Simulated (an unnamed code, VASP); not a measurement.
# Cross-check of SnO2 between VASP and the unnamed code, part 2 of 2

Wanted: the spread between two codes on one cell, functional and k mesh. The cell is taken from a series of runs on this material, whose earlier steps may have relaxed, scaled, displaced or heated it; both programs get it as it stands.

VASP 6.6.1 and the unnamed code.

So far: The starting structure; VASP: zone-centre phonons, PBEsol.

## (2) VASP: zone-centre phonons, PBEsol (continued)

Level of this step: PBEsol; plane waves and PAW (Sn_d, O) (VASP).

Numbers of over 12 decimals in the logs are rounded to 6 here.

Parts of OUTCAR (step 2):

```text
ion  position               nearest neighbor table
   1  0.500  0.500  0.500-   2 2.10   2 2.10   3 2.10   3 2.10   2 2.10   3 2.10
   2  0.241  0.241  0.241-   1 2.10   1 2.10   1 2.10
   3  0.759  0.759  0.759-   1 2.10   1 2.10   1 2.10

  LATTYP: Found a trigonal (rhomboedric) cell.
 ALAT       =     4.7842822615
 COS(alpha) =     0.7747863969

 Subroutine GETGRP returns: Found 12 space group operations
 (whereof 12 operations were pure point group operations)

The static configuration has the point symmetry D_3d.

 Found     85 irreducible k-points:

   k-points           NKPTS =     85   k-points in BZ     NKDIM =     85   number of bands    NBANDS=     19

   dimension x,y,z NGX =    40 NGY =   40 NGZ =   40
   dimension x,y,z NGXF=    80 NGYF=   80 NGZF=   80

   ENCUT  =  600.0 eV  44.10 Ry    6.64 a.u.   9.56  9.56  9.56*2*pi/ulx,y,z

   NELECT =      26.0000    total number of electrons

 k-points in reciprocal lattice and weights: Automatic mesh
   0.00000000  0.00000000  0.00000000       0.001
   0.11111111  0.00000000  0.00000000       0.008
   0.22222222  0.00000000 -0.00000000       0.008
   0.33333333  0.00000000  0.00000000       0.008
   0.44444444  0.00000000 -0.00000000       0.008
   0.11111111  0.11111111  0.00000000       0.008
   0.22222222  0.11111111  0.00000000       0.016
   0.33333333  0.11111111  0.00000000       0.016
   0.44444444  0.11111111  0.00000000       0.016
[...]
0.44444444  0.44444444  0.44444444       0.003
  -0.44444444  0.44444444  0.44444444       0.008

 average (electrostatic) potential at core
       1-100.5071       2 -69.0217       3 -69.0217

  Total        0.2124402      0.2124402      0.0362592      0.0000000      0.0000000      0.0000000
  in kB        8.6430824      8.6430824      1.4751975      0.0000000      0.0000000      0.0000000
  external PRESSURE =       6.2537875 kB  Pullay stress =       0.0000000 kB

  energy-cutoff  :      600.00
  volume of cell :       39.38
      direct lattice vectors                 reciprocal lattice vectors
     1.605458581  0.926911944  4.410520803     0.311437496  0.179808522  0.075576865
    -1.605458581  0.926911944  4.410520803    -0.311437496  0.179808522  0.075576865
     0.000000000 -1.853823887  4.410520803     0.000000000 -0.359617044  0.075576865

 POSITION                                       TOTAL-FORCE (eV/Angst)
 -----------------------------------------------------------------------------------
      0.00000      0.00000      6.61578        -0.000000      0.000000     -0.000000
      0.00000      0.00000      3.19451         0.000000     -0.000000      0.059375
      0.00000      0.00000     10.03705         0.000000      0.000000     -0.059375
 -----------------------------------------------------------------------------------
    total drift:                                0.000000     -0.000000      0.000000

 MACROSCOPIC STATIC DIELECTRIC TENSOR (including local field effects in DFT)
 ------------------------------------------------------
           4.590985     0.000000     0.000000
           0.000000     4.590985    -0.000000
           0.000000    -0.000000     3.246391
 ------------------------------------------------------

 PIEZOELECTRIC TENSOR (including local field effects)  for field in x, y, z        (C/m^2)
          XX          YY          ZZ          XY          YZ          ZX
  --------------------------------------------------------------------------------
  x     0.00000     0.00000     0.00000     0.00000     0.00000     0.00000
  y     0.00000     0.00000     0.00000     0.00000     0.00000     0.00000
  z     0.00000     0.00000     0.00000     0.00000     0.00000     0.00000

 BORN EFFECTIVE CHARGES (including local field effects) (in |e|, cummulative output)
 ---------------------------------------------------------------------------------
 ion    1
    1     4.44246     0.00000     0.00000
    2     0.00000     4.44246    -0.00000
    3     0.00000    -0.00000     2.32801
 ion    2
    1    -2.22123     0.00000     0.00000
    2     0.00000    -2.22123     0.00000
    3     0.00000     0.00000    -1.16401
 ion    3
    1    -2.22123     0.00000     0.00000
    2     0.00000    -2.22123     0.00000
    3     0.00000     0.00000    -1.16401

 Eigenvectors and eigenvalues of the dynamical matrix
 ----------------------------------------------------

   1 f  =   14.863850 THz    93.392325 2PiTHz  495.804675 cm-1    61.471917 meV
             X         Y         Z           dx          dy          dz
      0.000000  0.000000  6.615781    -0.000000    0.000000   -0.000000
      0.000000  0.000000  3.194514    -0.000000    0.000000   -0.707107
      0.000000  0.000000 10.037048     0.000000   -0.000000    0.707107

   2 f  =   13.644653 THz    85.731882 2PiTHz  455.136627 cm-1    56.429724 meV
             X         Y         Z           dx          dy          dz
      0.000000  0.000000  6.615781     0.000000   -0.000000   -0.000000
      0.000000  0.000000  3.194514     0.000005   -0.707107    0.000000
      0.000000  0.000000 10.037048    -0.000005    0.707107    0.000000

   3 f  =   13.644653 THz    85.731882 2PiTHz  455.136627 cm-1    56.429724 meV
             X         Y         Z           dx          dy          dz
      0.000000  0.000000  6.615781    -0.000000    0.000000   -0.000000
      0.000000  0.000000  3.194514     0.707107    0.000005    0.000000
      0.000000  0.000000 10.037048    -0.707107   -0.000005    0.000000

   4 f  =   13.269081 THz    83.372097 2PiTHz  442.608913 cm-1    54.876487 meV
             X         Y         Z           dx          dy          dz
      0.000000  0.000000  6.615781    -0.000000    0.000000    0.460487
      0.000000  0.000000  3.194514     0.000000   -0.000000   -0.627675
      0.000000  0.000000 10.037048    -0.000000    0.000000   -0.627675

   5 f  =   12.131650 THz    76.225407 2PiTHz  404.668298 cm-1    50.172452 meV
             X         Y         Z           dx          dy          dz
      0.000000  0.000000  6.615781     0.000001   -0.460714    0.000000
      0.000000  0.000000  3.194514    -0.000001    0.627592   -0.000000
      0.000000  0.000000 10.037048    -0.000001    0.627592   -0.000000

   6 f  =   12.131650 THz    76.225407 2PiTHz  404.668298 cm-1    50.172452 meV
             X         Y         Z           dx          dy          dz
      0.000000  0.000000  6.615781    -0.460714   -0.000001   -0.000000
      0.000000  0.000000  3.194514     0.627592    0.000001    0.000000
      0.000000  0.000000 10.037048     0.627592    0.000001    0.000000

   7 f/i=    0.001051 THz     0.006602 2PiTHz    0.035050 cm-1     0.004346 meV
             X         Y         Z           dx          dy          dz
      0.000000  0.000000  6.615781    -0.626296   -0.628884   -0.000000
      0.000000  0.000000  3.194514    -0.229882   -0.230832   -0.000000
      0.000000  0.000000 10.037048    -0.229882   -0.230832   -0.000000

   8 f/i=    0.001051 THz     0.006602 2PiTHz    0.035050 cm-1     0.004346 meV
             X         Y         Z           dx          dy          dz
      0.000000  0.000000  6.615781    -0.628884    0.626296   -0.000000
      0.000000  0.000000  3.194514    -0.230832    0.229882   -0.000000
      0.000000  0.000000 10.037048    -0.230832    0.229882   -0.000000

   9 f/i=    0.004542 THz     0.028535 2PiTHz    0.151489 cm-1     0.018782 meV
             X         Y         Z           dx          dy          dz
      0.000000  0.000000  6.615781    -0.000000   -0.000000    0.887666
      0.000000  0.000000  3.194514    -0.000000   -0.000000    0.325614
      0.000000  0.000000 10.037048    -0.000000   -0.000000    0.325614

 MACROSCOPIC STATIC DIELECTRIC TENSOR IONIC CONTRIBUTION
 ------------------------------------------------------
           5.975630    -0.000000     0.000000
          -0.000000     5.975630     0.000000
           0.000000     0.000000     1.372499
 ------------------------------------------------------

 ELASTIC MODULI CONTR FROM IONIC RELAXATION (kBar)
 Direction    XX          YY          ZZ          XY          YZ          ZX
 --------------------------------------------------------------------------------
 XX        -593.2070   -566.3385   -711.0356      0.0000   -106.9916      0.0000
 YY        -566.3385   -593.2070   -711.0356      0.0000    106.9916      0.0000
 ZZ        -711.0356   -711.0356   -872.0168      0.0000     -0.0000      0.0000
 XY           0.0000      0.0000      0.0000    -13.4342     -0.0000   -105.6732
 YZ        -106.9916    106.9916     -0.0000     -0.0000   -852.0927     -0.0000
 ZX           0.0000      0.0000      0.0000   -105.6732     -0.0000   -831.2227
 --------------------------------------------------------------------------------

 PIEZOELECTRIC TENSOR IONIC CONTR  for field in x, y, z        (C/m^2)
          XX          YY          ZZ          XY          YZ          ZX
  --------------------------------------------------------------------------------
  x     0.00000     0.00000     0.00000     0.00000    -0.00000     0.00000
  y     0.00000    -0.00000    -0.00000    -0.00000     0.00000    -0.00000
  z    -0.00000    -0.00000    -0.00000     0.00000    -0.00000     0.00000
```

## (3) the unnamed code: zone-centre phonons, PBEsol

The unnamed code runs on its PAW soft_1 files.

The same cell, functional and mesh now go to the unnamed code.

Input file input.yaml:

```yaml
crystal:
  lattice:
    - [1.6054585806, 0.9269119437, 4.4105208028]
    - [-1.6054585806, 0.9269119437, 4.4105208028]
    - [0.0, -1.8538238874, 4.4105208028]
  atoms:
    - { symbol: Sn, position: [0.5, 0.5, 0.5] }
    - { symbol: O, position: [0.2414313632, 0.2414313632, 0.2414313632] }
    - { symbol: O, position: [0.7585686368, 0.7585686368, 0.7585686368] }
kpoints:
  mp_grid: { grid: [9, 9, 9] }
hamiltonian:
  xc: pbesol
  pseudopotentials: { kind: paw, paw: { folder: soft_1 }, xc_functional: pbe }
scf:
  occupations: { method: fixed }
output:
  eigenvalues: true
basis:
  ecutwfc: 600.0
phonons:
  method: dfpt
  dielectric: true
  rigid_motions: translations
```

On the command line:

```console
$ dft run input.yaml --threads 8 --pin off --max-ram 16384MiB --backend cpu --events-out ev --progress --plain --runs-dir out
```

Log:

```text
Engine: dft, aarch64-unknown-linux-gnu
Pseudopotentials: kind: paw
Pseudopotential: Sn, paw, valence charge 14, recommended cutoff 420 eV (normal), soft_1/Sn.paw
Pseudopotential: O, paw, valence charge 6, recommended cutoff 420 eV (normal), soft_1/O.paw
Functional definition: PBEsol
  exchange = pbesol_x
  correlation = pbesol_c
Crystal: 3 atoms, lattice volume = 39.380 Å³
Basis set: ecut = 600 eV, 1319 PW (Γ), exchange–correlation on 80×80×80 points (8 copies of the dense FFT grid, shifted against one another)
Bands: 17, of which v1, the nominal top of the filled ones, is band 13 counted from 1 (12 counted from 0)
Symmetry: 12 space group operations
k-points: 205 of 729 (irreducible under 2 space group operations, time reversal used)
Non-local potential: Sn, projectors of the file, l = 0: 2, l = 1: 2, l = 2: 2, l = 3: 1
Non-local potential: O, projectors of the file, l = 0: 2, l = 1: 2, l = 2: 1
PAW form: soft (Blöchl's): semilocal exchange-correlation on the pseudo side does not see the compensation charge
PAW frozen core: Sn, regenerated for the run's functional, and the local potential with it (the file was generated under x = pbe(κ = 0.804, μ = 0.219515), c = pbe(β = 0.066725))
PAW frozen core: O, regenerated for the run's functional, and the local potential with it (the file was generated under x = pbe(κ = 0.804, μ = 0.219515), c = pbe(β = 0.066725))
PAW one-centre angular grid: Sn, 590 points (default); XC on 64 Gauss nodes
PAW one-centre angular grid: O, 110 points (default); XC on 64 Gauss nodes
Initial density: superposition of atomic densities (chi_scale 0.1, normalization cell, long waves kept (reshape's long-wave potential 0.06 eV rms))
Initial wavefunctions: pseudopotential atomic-orbital guess
Functional: x = pbesol(κ = 0.804, μ = 0.123457), c = pbesol(β = 0.046)
SCF iter   1: F=—  HF=-7071.415920 eV  |F-HF|=—  |Δ(HF+E_count)|=         —  Δρ=6.09e-2  dr2=1.14e0  ethr=3.10e-3  ⟨swp⟩=4.9  Hψ=16429  notcnv=0  defer=402
preconditioner: auto → none  [insulator: Δε(μ)=2.057 eV  Ē_g=20.328 eV  n_scr=14 (ndim 8)  ℏωp=30.2 eV  f_vac=0.030  ε∞_Penn≈3.2]
SCF iter   2: F=—  HF=-7071.133442 eV  |F-HF|=—  |Δ(HF+E_count)|=   2.82e-1  Δρ=2.92e-2  dr2=1.35e-1  ethr=3.10e-3  ⟨swp⟩=3.0  Hψ=8223  notcnv=0  defer=380
SCF iter   3: F=—  HF=-7071.134214 eV  |F-HF|=—  |Δ(HF+E_count)|=   7.72e-4  Δρ=1.11e-2  dr2=4.94e-2  ethr=5.20e-4  ⟨swp⟩=2.5  Hψ=5644  notcnv=0  defer=397
SCF iter   4: F=—  HF=-7071.126025 eV  |F-HF|=—  |Δ(HF+E_count)|=   8.19e-3  Δρ=3.70e-3  dr2=2.46e-3  ethr=1.90e-4  ⟨swp⟩=2.1  Hψ=5190  notcnv=0  defer=410
SCF iter   5: F=—  HF=-7071.126125 eV  |F-HF|=—  |Δ(HF+E_count)|=   9.99e-5  Δρ=4.07e-4  dr2=2.45e-5  ethr=9.47e-6  ⟨swp⟩=2.1  Hψ=5836  notcnv=0  defer=410
SCF iter   6: F=—  HF=-7071.126156 eV  |F-HF|=—  |Δ(HF+E_count)|=   3.11e-5  Δρ=7.89e-5  dr2=7.39e-7  ethr=9.44e-8  ⟨swp⟩=2.1  Hψ=5044  notcnv=0  defer=270
SCF iter   7: F=—  HF=-7071.126158 eV  |F-HF|=—  |Δ(HF+E_count)|=   1.57e-6  Δρ=1.06e-5  dr2=2.04e-8  ethr=2.84e-9  ⟨swp⟩=2.8  Hψ=6093  notcnv=0  defer=3
SCF iter   8: F=—  HF=-7071.126158 eV  |F-HF|=—  |Δ(HF+E_count)|=   3.60e-8  Δρ=9.76e-7  dr2=4.61e-10  ethr=7.85e-11  ⟨swp⟩=2.3  Hψ=5628  notcnv=0  defer=3
SCF iter   9: F=-7071.126158 eV  HF=-7071.126158 eV  |F-HF|=9.09e-13  |Δ(HF+E_count)|=  1.24e-10  Δρ=1.58e-7  dr2=1.12e-11  ethr=1.00e-12  ⟨swp⟩=9.6  Hψ=23224  notcnv=0
SCF 1 converged in 9 iterations: F = -7071.126158 eV  dr2 = 1.12e-11
  greatest PAW one-centre occupation: 0.996 electrons in one spin orbital (limit 2), on the Sn atom at site 0 (counted from 0), in its partial waves of l = 2
NSCF: frozen V_eff on 10 k-points
DFPT response loops at Γ: preconditioner auto → Resta (q_TF=auto, 2.546 Å⁻¹)  ε∞=5.8 (no band partly filled); β = 1.00, the filter's whole step (`scf.mixing.beta` (0.50) is not read by the response loops at its default; to damp them type it under 1.00, their step now; it binds the ground state too); Broyden in place of MSR1
── the response to a field inside a basis, on 10×10×10 k-points: an SCF that follows is theirs, and a resumed run solves both again ──
Bands: 14, of which v1, the nominal top of the filled ones, is band 13 counted from 1 (12 counted from 0)
k-points: 110 of 1000
Initial density: handed on by an earlier stage of this run
Initial wavefunctions: pseudopotential atomic-orbital guess (no wavefunctions were taken with the density)
Eigensolver: Dense (110 Hₖ)
SCF iter   1: F=—  HF=-7071.122735 eV  |F-HF|=—  |Δ(HF+E_count)|=         —  Δρ=1.08e-4  dr2=5.26e-7  ethr=1.00e-1
preconditioner: auto → none  [insulator: Δε(μ)=1.867 eV  Ē_g=16.365 eV  n_scr=14 (ndim 8)  ℏωp=30.2 eV  f_vac=0.078  ε∞_Penn≈4.4]
SCF iter   2: F=—  HF=-7071.122736 eV  |F-HF|=—  |Δ(HF+E_count)|=   7.85e-7  Δρ=5.43e-5  dr2=1.34e-7  ethr=2.02e-9
SCF iter   3: F=-7071.122736 eV  HF=-7071.122736 eV  |F-HF|=4.35e-8  |Δ(HF+E_count)|=   2.96e-7  Δρ=1.22e-5  dr2=4.92e-8  ethr=5.16e-10
SCF 1 converged in 3 iterations: F = -7071.122736 eV  dr2 = 4.92e-8
DFPT response loops at Γ: preconditioner auto → Resta (q_TF=auto, 2.546 Å⁻¹)  ε∞=5.7 (no band partly filled); β = 1.00, the filter's whole step (`scf.mixing.beta` (0.50) is not read by the response loops at its default; to damp them type it under 1.00, their step now; it binds the ground state too); Broyden in place of MSR1
SCF converged after 9 iterations
Free energy (F): -7071.126158 eV
Harris-Foulkes:  -7071.126158 eV  (|F-HF|=9.09e-13)
Internal energy: -7071.126158 eV  (E = F + TS)
E sigma→0 (E₀):  -7071.126158 eV
Fermi energy:    7.547223 eV
--- Per-component energies (eV) ---
  E_band       = -97.690373
  E_kinetic    = 506.353534
  E_local      = -1868.632131  (includes V_loc(G=0)·N_el)
  E_nonlocal   = 252.632607
  E_hartree    = 843.990241
  E_xc         = -265.278761
  E_vxc        = -261.117134  (∫ρ·V_xc dr)
  E_paw        = -4613.409651  (= ΣΔE_a)
  E_vpaw       = -414.907999  (= ΣTr[D̂ρ^β])
  E_aug_tail   = 0.000419  (compensation charges beyond the density's cutoff)
  E_ewald      = -1927.137830
  E_core_change = 0.355415  (= ΣΔE_core)
  E_smearing   = -0.000000  (= −TS)
  E_closure    = 0.000000  (closes the sum)
  Σ components = -7071.126158   (vs F -7071.126158, Δ=0.00e0)
--- Band table (eV; the first three rows and the last of 205) ---
  k-point 0: bands = [... 9 lower, 6.1307, 6.4739, 6.4739, 7.5332, 9.3564, 13.1099, 18.4733, 18.4733]
  k-point 1: bands = [... 9 lower, 5.8014, 6.1685, 6.6162, 7.5352, 10.1695, 13.6105, 17.5171, 18.7670]
  k-point 2: bands = [... 9 lower, 5.2413, 5.5237, 6.7243, 7.4075, 11.5946, 14.6408, 16.5055, 19.4542]
  k-point 204: bands = [... 9 lower, 5.6721, 6.0282, 6.7238, 6.7779, 11.4544, 13.7105, 18.2215, 19.0822]
--- Phonons (Γ-DFPT): 4 representative perturbations + reference, on 205 of 729 k-points (Σ response iterations 14) ---
  k mesh reduced under 2 symmetry operations, with k and −k counted as one. Each operation leaves every solved perturbation unchanged. A smaller set is not considered because the run solves the response to a homogeneous field
  ASR residual: 8.834e-5 → 0.000e0 eV/Å²; symmetrization residual: 1.158e-6 eV/Å²
  ASR residual per site (eV/Å²): 2.40e-5 8.83e-5 8.83e-5
  Γ frequencies (cm⁻¹): 0.00 0.00 0.00 399.00 399.00 441.59 451.35 451.35 495.13
  ε∞ (high-frequency dielectric tensor):
        4.698653     0.000000    -0.000000
        0.000000     4.698653    -0.000000
       -0.000000    -0.000000     3.256551
  ε⁰ (static dielectric tensor: ions relaxed, cell fixed):
       11.017411     0.000000    -0.000000
        0.000000    11.017411    -0.000000
       -0.000000    -0.000000     4.616221
  ε⁰ − ε∞ (ionic part):
        6.318759     0.000000    -0.000000
        0.000000     6.318759    -0.000000
       -0.000000    -0.000000     1.359670
  softest optical mode at Γ: 399.00 cm⁻¹; the repairs (sum rule, projections) moved no ω² at Γ by more than (1.30 cm⁻¹)²
  Born effective charges Z* (e; rows j = field, columns β = displacement):
    site 0:
         4.50463    0.00000    0.00000
         0.00000    4.50463   -0.00000
         0.00000   -0.00000    2.31260
    site 1:
        -2.25231    0.00000    0.00000
         0.00000   -2.25231    0.00000
         0.00000    0.00000   -1.15630
    site 2:
        -2.25231    0.00000   -0.00000
         0.00000   -2.25231    0.00000
         0.00000    0.00000   -1.15630
  Z* charge neutrality: 1.063e-3 e pre-enforcement
  solved inside a basis spanned on kpoints, on 10×10×10 k-points, its susceptibility summed on 14×14×14: ε∞ is read to err by 1.2e-2, Z* by 1.6e-2 e (field_mesh: kpoints solves on kpoints); Z* is corrected for what the basis lacks
  optical modes at Γ without the LO–TO term, one row a degenerate level:
      ω (cm⁻¹)  modes    IR ((D/Å)²/amu)
        399.00      2            37.1480
        441.59      1             4.8954
        451.35      2             0.0000
        495.13      1             0.0000
  optical modes at Γ + LO–TO along q̂ = [1.0000, 0.0000, 0.0000]:
      ω (cm⁻¹)  modes    IR ((D/Å)²/amu)
        399.00      1            18.5740
        441.59      1             4.8954
[...]
optical modes at Γ + LO–TO along q̂ = [0.0000, 1.0000, 0.0000]:
      ω (cm⁻¹)  modes    IR ((D/Å)²/amu)
[...]
441.59      1             4.8954
        451.35      2             0.0000
        495.13      1             0.0000
        610.99      1            18.5740
  optical modes at Γ + LO–TO along q̂ = [0.0000, 0.0000, 1.0000]:
      ω (cm⁻¹)  modes    IR ((D/Å)²/amu)
        399.00      2            37.1480
        451.35      2             0.0000
        495.13      1             0.0000
        525.75      1             4.8954
```

It took 38 s on 8 threads of Arm Neoverse V2, shared host; peak memory 1.2 GiB.

In the SCF lines HF is the Harris–Foulkes energy and dr2 the Hartree energy of the density residual, in eV; the loop may stop once dr2 is under the threshold and the program's other checks hold. Hψ counts applications of the Hamiltonian.

## (4) Comparison

Known differences besides the potentials themselves: fixed occupations in the unnamed code, narrow Gaussian smearing in VASP; VASP's response is taken on the typed mesh, the unnamed code refines its own for the field response alone; the unnamed code makes its cores anew for this functional, VASP keeps those of its PBE data sets. Total energies have different zeros and are not compared.

The two programs side by side:

| quantity | unnamed code | VASP | difference |
| --- | --- | --- | --- |
| ε∞ xx | 4.70 | 4.59 | +2.35 % |
| ε∞ yy | 4.70 | 4.59 | +2.35 % |
| ε∞ zz | 3.26 | 3.25 | +0.31 % |
| Born charge of Sn1 (mean of the diagonal) (e) | 3.77 | 3.74 | +0.04 |
| Born charge of O2 (mean of the diagonal) (e) | -1.89 | -1.87 | -0.02 |
| optical mode 1 to 2 (cm⁻¹) | 399.0 | 404.7 | -1.40 % |
| optical mode 3 (cm⁻¹) | 441.6 | 442.6 | -0.23 % |
| optical mode 4 to 5 (cm⁻¹) | 451.4 | 455.1 | -0.83 % |
| optical mode 6 (cm⁻¹) | 495.1 | 495.8 | -0.14 % |

Modes are paired by rising frequency, not by their patterns, so a pair may set unlike modes beside each other; they are those without the splitting of longitudinal modes.

## (5) Results

```yaml
r_m_s_difference_of_the_optical_zone_centre_modes_each_program_s_sorted_by_frequency_zone_centre_phonons_pbesol: 4.0 cm⁻¹
difference_in_eps_infinity_xx_zone_centre_phonons_pbesol: +2.3 %
```

What this shows: The r.m.s. difference of the optical zone-centre modes, each program's sorted by frequency is 4.0 cm⁻¹ (zone-centre phonons, PBEsol). Among the rows given in per cent, the largest difference of the zone-centre phonons, PBEsol pair is in ε∞ xx, +2.3 %. 1 further pair of this series is not shown here. How closely two codes agree says nothing of how well the functional describes the real material.

[Lines on the potential files, build, host, timing and source positions are cut from VASP's logs without a mark.]

[Logs are printed without paths, hosts, clocks, repeated set-up lines and the standing remarks that a program may print on its own settings, such as how far it seeks lower states.]

[Hosts, paths, dates, database ids (printed as entryN), source tags and the programs' standing remarks are cut or masked in the printed files.]

[VASP runs that did not converge can be left out without a line of their own.]
